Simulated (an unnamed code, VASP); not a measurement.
# HfN: VASP beside the unnamed code

Aim: how closely do two programs agree when they are given the same cell, functional and k mesh? The cell is taken from a series of runs on this material, whose earlier steps may have relaxed, scaled, displaced or heated it; both programs get it as it stands.

Method: plane waves, with VASP 6.6.1 beside it; LDA, in the unnamed code.

## 1. Set-up

It takes space group Fm-3m (No. 225, cubic). The conventional cell has a = 4.512 Å, b = 4.512 Å, c = 4.512 Å, α = 90.00°, β = 90.00°, γ = 90.00°. Nearest to N lie 6 Hf at 2.26 Å. Nearest to Hf lie 6 N at 2.26 Å. Farther neighbours and most contacts between anions are not listed.

## 2. VASP: single point, LDA, pair 1

A single point takes one fixed geometry, so differences don't come from the geometry; what else differs is listed under the comparison.

Lines of VASP's logs that name or quote its potential files are left out.

The input, INCAR:

```
SYSTEM = HfN
PREC = Accurate
ENCUT = 600
EDIFF = 1E-06
NELM = 120
ISMEAR = 0
SIGMA = 0.1
LREAL = .FALSE.
ALGO = Normal
GGA = PW92
NBANDS = 13
LASPH = .TRUE.
LORBIT = 11
LWAVE = .FALSE.
LCHARG = .FALSE.
ISIF = 2
GGA_COMPAT = .FALSE.
```

The input, POSCAR:

```
HfN
1.0
    0.0000000000      2.2560000000      2.2560000000
    2.2560000000      0.0000000000      2.2560000000
    2.2560000000      2.2560000000      0.0000000000
N Hf
1 1
Direct
    0.5000000000      0.5000000000      0.5000000000
    0.0000000000      0.0000000000      0.0000000000
```

The input, KPOINTS:

```
Automatic mesh
0
Gamma
8 8 8
0 0 0
```

The projector-augmented-wave data sets are N and Hf_pv (LDA family, release 64).

The run is started by

```console
$ mpirun -np 1 vasp_std
```

Numbers of over 12 decimals in the logs are rounded to 6 here.

Output:

```text
[banner, memory and clock lines left out]
running    1 mpi-ranks, on    1 nodes
 distrk:  each k-point on    1 cores,    1 groups
 distr:  one band on    1 cores,    1 groups

 POSCAR found type information on POSCAR N Hf
 POSCAR found :  2 types and       2 ions
|                                                                             |
|               ----> ADVICE to this user running VASP <----                  |
|                                                                             |
|     You enforced a specific xc type in the INCAR file but a different       |
|     [... a line on the potential file left out ...]
|     I HOPE YOU KNOW WHAT YOU ARE DOING!                                     |
|                                                                             |

 LDA part: xc-table for (Slater(with rela. corr.)+PW92), standard interpolation
 POSCAR, INCAR and KPOINTS ok, starting setup
 FFT: planning ... GRIDC
 FFT: planning ... GRID_SOFT
 FFT: planning ... GRID
 WAVECAR not read
 entering main loop
       N       E                     dE             d eps       ncg     rms          rms(c)
DAV:   1     0.423386700105E+02    0.42339E+02   -0.85130E+03   754   0.121E+03
DAV:   2    -0.246453107573E+02   -0.66984E+02   -0.62589E+02   974   0.254E+02
DAV:   3    -0.268357498860E+02   -0.21904E+01   -0.21784E+01   919   0.366E+01
DAV:   4    -0.268451818826E+02   -0.94320E-02   -0.94302E-02   794   0.286E+00
DAV:   5    -0.268452412105E+02   -0.59328E-04   -0.59326E-04   907   0.199E-01    0.506E+01
DAV:   6    -0.239893075351E+02    0.28559E+01   -0.98181E+00   809   0.238E+01    0.433E+01
DAV:   7    -0.238740954901E+02    0.11521E+00   -0.49359E-01   872   0.573E+00    0.272E+01
DAV:   8    -0.238420613532E+02    0.32034E-01   -0.12793E-01   864   0.309E+00    0.558E+00
DAV:   9    -0.238359439302E+02    0.61174E-02   -0.21522E-02   834   0.114E+00    0.191E+00
DAV:  10    -0.238356744799E+02    0.26945E-03   -0.14593E-03   912   0.345E-01    0.256E-01
DAV:  11    -0.238356460163E+02    0.28464E-04   -0.10033E-04   874   0.971E-02    0.189E-02
DAV:  12    -0.238356462739E+02   -0.25757E-06   -0.61250E-06   899   0.227E-02
   1 F= -.23835646E+02 E0= -.23833471E+02  d E =-.435055E-02
```

OUTCAR, selected parts (step 2):

```text
ion  position               nearest neighbor table
   1  0.500  0.500  0.500-   2 2.26   2 2.26   2 2.26   2 2.26   2 2.26   2 2.26
   2  0.000  0.000  0.000-   1 2.26   1 2.26   1 2.26   1 2.26   1 2.26   1 2.26

  LATTYP: Found a face centered cubic cell.
 ALAT       =     4.5120000000

 Subroutine GETGRP returns: Found 48 space group operations
 (whereof 48 operations were pure point group operations)

The static configuration has the point symmetry O_h .

 Found     29 irreducible k-points:

   k-points           NKPTS =     29   k-points in BZ     NKDIM =     29   number of bands    NBANDS=     13

   dimension x,y,z NGX =    28 NGY =   28 NGZ =   28
   dimension x,y,z NGXF=    56 NGYF=   56 NGZF=   56

   ENCUT  =  600.0 eV  44.10 Ry    6.64 a.u.   6.37  6.37  6.37*2*pi/ulx,y,z

   NELECT =      15.0000    total number of electrons

 k-points in reciprocal lattice and weights: Automatic mesh
   0.00000000  0.00000000  0.00000000       0.002
   0.12500000  0.00000000  0.00000000       0.016
   0.25000000  0.00000000  0.00000000       0.016
   0.37500000  0.00000000  0.00000000       0.016
   0.50000000  0.00000000  0.00000000       0.008
   0.12500000  0.12500000  0.00000000       0.012
   0.25000000  0.12500000  0.00000000       0.047
   0.37500000  0.12500000  0.00000000       0.047
   0.50000000  0.12500000  0.00000000       0.047
[...]
-0.37500000  0.50000000  0.12500000       0.023
  -0.25000000  0.50000000  0.25000000       0.012

 average (electrostatic) potential at core
       1 -61.2708       2 -34.9690

 E-fermi :   8.2145

 k-point     1 :       0.0000    0.0000    0.0000
  band No.  band energies     occupation
    ...
      6       5.2849      2.00000
      7       5.2849      2.00000
      8       7.8309      2.00000
      9       7.8309      2.00000
     10       7.8309      2.00000
     11      10.1385      0.00000
     12      10.1385      0.00000
     13      10.2619      0.00000

 k-point     2 :       0.1250    0.0000    0.0000
  band No.  band energies     occupation
    ...
      4      -8.6561      2.00000
      5       3.9648      2.00000
      6       4.4772      2.00000
      7       4.4772      2.00000
      8       8.1694      1.47648
      9       8.3257      0.11581
     10       8.3257      0.11581
     11      11.2631      0.00000
     12      11.2631      0.00000
     13      11.2660      0.00000

 k-point     3 :       0.2500    0.0000    0.0000
  band No.  band energies     occupation
    ...
      3     -22.7562      2.00000
      4      -7.7396      2.00000
      5       1.8519      2.00000
      6       3.2343      2.00000
      7       3.2343      2.00000
      8       8.8111      0.00000
      9       9.5270      0.00000
     10       9.5270      0.00000
     11      13.0447      0.00000
     12      13.5501      0.00000
    ...

  Total       -1.3875088     -1.3875088     -1.3875088      0.0000000     -0.0000000     -0.0000000
  in kB      -96.8052803    -96.8052803    -96.8052803      0.0000000     -0.0000000     -0.0000000
  external PRESSURE =     -96.8052803 kB  Pullay stress =       0.0000000 kB

  energy-cutoff  :      600.00
  volume of cell :       22.96
      direct lattice vectors                 reciprocal lattice vectors
     0.000000000  2.256000000  2.256000000    -0.221631206  0.221631206  0.221631206
     2.256000000  0.000000000  2.256000000     0.221631206 -0.221631206  0.221631206
     2.256000000  2.256000000  0.000000000     0.221631206  0.221631206 -0.221631206

 POSITION                                       TOTAL-FORCE (eV/Angst)
 -----------------------------------------------------------------------------------
      2.25600      2.25600      2.25600         0.000000      0.000000      0.000000
      0.00000      0.00000      0.00000        -0.000000     -0.000000     -0.000000
 -----------------------------------------------------------------------------------
    total drift:                                0.000000      0.000000      0.000000

  FREE ENERGIE OF THE ION-ELECTRON SYSTEM (eV)
  ---------------------------------------------------
  free  energy   TOTEN  =       -23.8356462739 eV

  energy  without entropy=      -23.8312957213  energy(sigma->0) =      -23.83347100

 total charge
# of ion       s       p       d       tot
------------------------------------------
    1        1.217   2.484   0.000   3.701
    2        0.295   6.587   1.791   8.673
--------------------------------------------------
tot          1.513   9.071   1.791  12.374

[... 3 further parts left out ...]
```

The run ends at a pressure of -9.68 GPa.

## 3. The unnamed code: single point, LDA, pair 1

The unnamed code runs on its PAW soft_1 files.

The same cell, functional (in two slightly different forms), mesh and smearing now go to the unnamed code, which takes its cutoff from its data sets.

The input, input.yaml:

```yaml
crystal:
  lattice:
    - [0.0, 2.256, 2.256]
    - [2.256, 0.0, 2.256]
    - [2.256, 2.256, 0.0]
  atoms:
    - { symbol: "N", position: [0.5, 0.5, 0.5] }
    - { symbol: Hf, position: [0.0, 0.0, 0.0] }
kpoints:
  mp_grid: { grid: [8, 8, 8] }
hamiltonian:
  xc: lda
  pseudopotentials: { kind: paw, paw: { folder: soft_1 }, xc_functional: pbe }
scf:
  occupations: { method: gaussian, width: 0.1 }
output:
  forces: true
  stress: true
  eigenvalues: true
```

The run is started by

```console
$ dft run input.yaml --threads 4 --pin off --max-ram 10240MiB --backend cpu --events-out ev --progress --plain --runs-dir out
```

Output:

```text
Engine: dft, x86_64-unknown-linux-gnu
Pseudopotentials: kind: paw
Pseudopotential: N, paw, valence charge 5, recommended cutoff 420 eV (normal), soft_1/N.paw
Pseudopotential: Hf, paw, valence charge 26, recommended cutoff 420 eV (normal), soft_1/Hf.paw
Functional definition: SPW92
  exchange = slater_x
  correlation = pw_c
Crystal: 2 atoms, lattice volume = 22.964 Å³
Basis set: ecut = 420 eV, 459 PW (Γ)
Bands: 20, of which v1, the nominal top of the filled ones, is band 16 counted from 1 (15 counted from 0)
Symmetry: 48 space group operations
Space group: Fm-3m (ITA 225), of the structure as read, at distance tolerance 2.8e-5 Å
k-points: 29 of 512
Non-local potential: N, projectors of the file, l = 0: 2, l = 1: 2, l = 2: 1
Non-local potential: Hf, projectors of the file, l = 0: 3, l = 1: 2, l = 2: 2, l = 3: 3
PAW form: soft (Blöchl's): semilocal exchange-correlation on the pseudo side does not see the compensation charge
PAW frozen core: N, regenerated for the run's functional, and the local potential with it (the file was generated under x = pbe(κ = 0.804, μ = 0.219515), c = pbe(β = 0.066725))
PAW frozen core: Hf, regenerated for the run's functional, and the local potential with it (the file was generated under x = pbe(κ = 0.804, μ = 0.219515), c = pbe(β = 0.066725))
PAW one-centre angular grid: N, 110 points (default); XC on 64 Gauss nodes
PAW one-centre angular grid: Hf, 590 points (default); XC on 64 Gauss nodes
Initial density: superposition of atomic densities (chi_scale 0.1, normalization cell, long waves kept (reshape's long-wave potential 0.00 eV rms))
Initial wavefunctions: pseudopotential atomic-orbital guess
Functional: x = slater, c = lda
SCF iter   1: F=—  HF=-15855.297685 eV  |F-HF|=—  |Δ(HF+E_count)|=         —  Δρ=4.53e-2  dr2=2.70e-1  ethr=3.10e-3  ⟨swp⟩=5.0  Hψ=2518  notcnv=0
preconditioner: auto → Kerker (q_TF=auto, 2.868 Å⁻¹)  [metal: Δε(μ)=0.066 eV  Ē_g=19.097 eV  σ=0.100 eV  W_gap=0.35  n_scr=14 (ndim 8)  ℏωp=41.7 eV  f_vac=0.000  D(μ)=0.76/eV (n_scr^D=8)]
SCF iter   2: F=—  HF=-15855.259608 eV  |F-HF|=—  |Δ(HF+E_count)|=   3.81e-2  Δρ=2.74e-2  dr2=7.58e-2  ethr=8.72e-4  ⟨swp⟩=2.1  Hψ=916  notcnv=0  defer=10
SCF iter   3: F=—  HF=-15855.245805 eV  |F-HF|=—  |Δ(HF+E_count)|=   1.38e-2  Δρ=6.55e-3  dr2=8.52e-3  ethr=2.45e-4  ⟨swp⟩=1.2  Hψ=580  notcnv=0  defer=10
SCF iter   4: F=—  HF=-15855.243938 eV  |F-HF|=—  |Δ(HF+E_count)|=   1.87e-3  Δρ=1.83e-3  dr2=5.99e-4  ethr=2.75e-5  ⟨swp⟩=2.7  Hψ=1132  notcnv=0  defer=10
SCF iter   5: F=—  HF=-15855.243691 eV  |F-HF|=—  |Δ(HF+E_count)|=   2.47e-4  Δρ=9.67e-4  dr2=1.19e-4  ethr=1.93e-6  ⟨swp⟩=2.7  Hψ=1203  notcnv=0  defer=11
SCF iter   6: F=—  HF=-15855.243659 eV  |F-HF|=—  |Δ(HF+E_count)|=   3.21e-5  Δρ=4.48e-4  dr2=2.68e-5  ethr=3.85e-7  ⟨swp⟩=2.3  Hψ=897  notcnv=0  defer=11
SCF iter   7: F=—  HF=-15855.243653 eV  |F-HF|=—  |Δ(HF+E_count)|=   5.70e-6  Δρ=1.15e-4  dr2=1.79e-6  ethr=8.64e-8  ⟨swp⟩=2.3  Hψ=1001  notcnv=0  defer=11
SCF iter   8: F=-15855.243653 eV  HF=-15855.243653 eV  |F-HF|=3.28e-8  |Δ(HF+E_count)|=   1.22e-7  Δρ=1.89e-5  dr2=7.31e-8  ethr=3.23e-10  ⟨swp⟩=7.0  Hψ=3531  notcnv=0
SCF 1 converged in 8 iterations: F = -15855.243653 eV  dr2 = 7.31e-8
  greatest PAW one-centre occupation: 0.998 electrons in one spin orbital (limit 2), on the Hf atom at site 1 (counted from 0), in its partial waves of l = 3
SCF converged after 8 iterations
Free energy (F): -15855.243653 eV
Harris-Foulkes:  -15855.243653 eV  (|F-HF|=3.28e-8)
Internal energy: -15855.239047 eV  (E = F + TS)
E sigma→0 (E₀):  -15855.241350 eV
Entropy (-TS):   -0.004606 eV (-2.303 meV/atom)
Fermi energy:    21.860691 eV
--- Per-component energies (eV) ---
  E_band       = 120.991810
  E_kinetic    = 539.278127
  E_local      = -5949.261521  (includes V_loc(G=0)·N_el)
  E_nonlocal   = 111.076590
  E_hartree    = 2921.111791
  E_xc         = -324.671800
  E_vxc        = -331.926019  (∫ρ·V_xc dr)
  E_paw        = -7574.619578  (= ΣΔE_a)
  E_vpaw       = -90.382170  (= ΣTr[D̂ρ^β])
  E_aug_tail   = 0.000789  (compensation charges beyond the density's cutoff)
  E_ewald      = -5580.690577
  E_core_change = 2.537132  (= ΣΔE_core)
  E_smearing   = -0.004606  (= −TS)
  E_closure    = -0.000000  (closes the sum)
  Σ components = -15855.243653   (vs F -15855.243653, Δ=0.00e0)
--- Forces (eV/Å), atoms counted from 1 ---
  atom   1  N      0.00000000     0.00000000     0.00000000
  atom   2  Hf    -0.00000000     0.00000000    -0.00000000
  max |Σ_I F_I| component: 3.35e-30 eV/Å
--- Stress (GPa, compression-positive) ---
       -8.020884       0.000000      -0.000000
        0.000000      -8.020884       0.000000
        0.000000      -0.000000      -8.020884
  P = ⅓ Tr σ = -8.0209 GPa (-80.209 kbar)
--- Band table (eV; the first three rows and the last of 29) ---
  k-point 0: bands = [... 12 lower, 19.0050, 19.0050, 19.0050, 21.4514, 21.4514, 21.4514, 23.7608, 23.7608]
  k-point 1: bands = [... 12 lower, 17.6673, 18.1735, 18.1735, 21.8106, 21.9526, 21.9526, 24.8267, 24.8882]
  k-point 2: bands = [... 12 lower, 15.5379, 16.8935, 16.8935, 22.4637, 23.1573, 23.1573, 26.6068, 27.1660]
  k-point 28: bands = [... 12 lower, 15.7552, 16.4441, 16.4441, 23.0009, 23.0009, 27.3701, 27.4462, 27.9739]
```

It took 1.7 s on 4 threads of AMD EPYC 7B13 (Zen 3), shared host; peak memory 0.34 GiB.

The run ends at a pressure of -8.02 GPa.

## 4. Side by side

Known differences besides the potentials themselves: the data sets hold 31 valence electrons in the unnamed code (on its PAW soft_1 files) and 15 in VASP; the cutoff is 420 eV in the unnamed code and 600 eV in VASP; VASP's log shows a relativistic correction to its local exchange, the unnamed code's none. Total energies have different zeros and are not compared.

The two programs side by side:

```tsv
quantity	unnamed code	VASP	difference
pressure (GPa)	-8.02	-9.68	+1.66
```

## 5. What the set-up changes

Further runs change the set-up of one program: the unnamed code's method, potentials or start, or VASP's data sets, cutoff or form of LDA. The table gives that difference for each run.

```tsv
run	pressure (GPa)
as above	1.7
VASP with the data sets N and Hf_sv	1.1
```

## 6. VASP: single point, LDA, pair 2

With cell and atoms fixed, the geometry can't cause a difference; cores, projectors, grids and the points listed under the comparison can. The cell compared in this pair holds 20.07 Å³, against 22.96 Å³ for the pair before.

INCAR, as its differences from that of step 2:

```diff
@@ -5,4 +5,4 @@
 NELM = 120
-ISMEAR = 0
-SIGMA = 0.1
+ISMEAR = 1
+SIGMA = 0.2
 LREAL = .FALSE.
```

The input, POSCAR:

```
HfN
1.0
    0.0000000000      2.1569701556      2.1569701556
    2.1569701556      0.0000000000      2.1569701556
    2.1569701556      2.1569701556      0.0000000000
N Hf
1 1
Direct
    0.5000000000      0.5000000000      0.5000000000
    1.0000000000      1.0000000000      1.0000000000
```

The input, KPOINTS:

```
Automatic mesh
0
Gamma
16 16 16
0 0 0
```

The run is started by

```console
$ mpirun -np 1 vasp_std
```

Output:

```text
[banner, memory and clock lines left out]
running    1 mpi-ranks, on    1 nodes
[...]
[... a notice as in an earlier step ...]

 LDA part: xc-table for (Slater(with rela. corr.)+PW92), standard interpolation
 POSCAR, INCAR and KPOINTS ok, starting setup
[...]
entering main loop
       N       E                     dE             d eps       ncg     rms          rms(c)
DAV:   1     0.425560518137E+02    0.42556E+02   -0.87365E+03  3778   0.124E+03
DAV:   2    -0.246792425119E+02   -0.67235E+02   -0.63161E+02  4814   0.259E+02
DAV:   3    -0.266778504492E+02   -0.19986E+01   -0.19853E+01  4535   0.356E+01
DAV:   4    -0.266851711302E+02   -0.73207E-02   -0.73188E-02  4236   0.251E+00
[...]
DAV:  10    -0.236423536778E+02    0.25092E-03   -0.13713E-03  4400   0.343E-01    0.334E-01
DAV:  11    -0.236423236340E+02    0.30044E-04   -0.99866E-05  4453   0.100E-01    0.169E-02
DAV:  12    -0.236423236211E+02    0.12936E-07   -0.57798E-06  4575   0.221E-02
   1 F= -.23642324E+02 E0= -.23642110E+02  d E =-.639435E-03
```

From OUTCAR (step 6):

```text
  Total        4.8063878      4.8063878      4.8063878      0.0000000     -0.0000000      0.0000000
  in kB      383.6780787    383.6780787    383.6780787      0.0000000     -0.0000000      0.0000000
  external PRESSURE =     383.6780787 kB  Pullay stress =       0.0000000 kB

 POSITION                                       TOTAL-FORCE (eV/Angst)
 -----------------------------------------------------------------------------------
      2.15697      2.15697      2.15697        -0.000000      0.000000      0.000000
      0.00000      0.00000      0.00000         0.000000     -0.000000     -0.000000
 -----------------------------------------------------------------------------------
    total drift:                                0.000000     -0.000000     -0.000000

  FREE ENERGIE OF THE ION-ELECTRON SYSTEM (eV)
  ---------------------------------------------------
  free  energy   TOTEN  =       -23.6423236211 eV

  energy  without entropy=      -23.6416841863  energy(sigma->0) =      -23.64211048

[... 3 further parts left out ...]
[key lines of the parts left out:]
E-fermi :   9.4943
```

The run ends at a pressure of 38.37 GPa.

## 7. The unnamed code: single point, LDA, pair 2

The same cell, functional (in two slightly different forms), mesh and smearing now go to the unnamed code, which takes its cutoff from its data sets.

The cell is taken from a series of runs on this material, whose earlier steps may have relaxed, scaled, displaced or heated it; both programs get it as it stands.

input.yaml, the sections that differ from step 3:

```yaml
crystal:
  lattice:
    - [0.0, 2.1569701556, 2.1569701556]
    - [2.1569701556, 0.0, 2.1569701556]
    - [2.1569701556, 2.1569701556, 0.0]
  atoms:
    - { symbol: "N", position: [0.5, 0.5, 0.5] }
    - { symbol: Hf, position: [0.0, 0.0, 0.0] }
kpoints:
  mp_grid: { grid: [16, 16, 16] }
scf:
  occupations: { method: methfessel_paxton, width: 0.2 }
# hamiltonian, output: as in step 3
```

The run is started by

```console
$ dft run input.yaml --threads 4 --pin off --max-ram 10240MiB --backend cpu --events-out ev --progress --plain --runs-dir out
```

Output:

```text
[...]
Crystal: 2 atoms, lattice volume = 20.071 Å³
Basis set: ecut = 420 eV, 387 PW (Γ)
Bands: 20, of which v1, the nominal top of the filled ones, is band 16 counted from 1 (15 counted from 0)
Symmetry: 48 space group operations
[...]
k-points: 145 of 4096
[...]
--- Band table (eV; the first three rows and the last of 145) ---
  k-point 0: bands = [... 12 lower, 22.1523, 22.1523, 22.1523, 24.5716, 24.5716, 24.5716, 27.3102, 27.3102]
  k-point 1: bands = [... 12 lower, 21.7028, 21.8393, 21.8393, 24.7388, 24.7388, 24.7472, 27.6945, 27.6945]
  k-point 2: bands = [... 12 lower, 20.7106, 21.1411, 21.1411, 25.0557, 25.1643, 25.1643, 28.6715, 28.6715]
  k-point 144: bands = [... 12 lower, 18.4515, 19.5222, 19.5222, 26.4185, 26.4185, 31.7000, 32.1278, 32.5440]
[key lines of the parts left out:]
SCF converged after 9 iterations
Free energy (F): -15855.025405 eV
Fermi energy:    25.102664 eV
P = ⅓ Tr σ = 39.7401 GPa (397.401 kbar)
```

Elapsed: 1.5 s, on 4 threads of AMD EPYC 7B13 (Zen 3), shared host; peak memory 0.41 GiB.

The run ends at a pressure of 39.74 GPa.

(Part 1 of 2 ends here.)

[Lines on the potential files, build, host, timing and source positions are cut from VASP's logs without a mark.]

[Logs are printed without paths, hosts, clocks, repeated set-up lines and the standing remarks that a program may print on its own settings, such as how far it seeks lower states.]

[Hosts, paths, dates, database ids (printed as entryN), source tags and the programs' standing remarks are cut or masked in the printed files.]

[VASP runs that did not converge can be left out without a line of their own.]
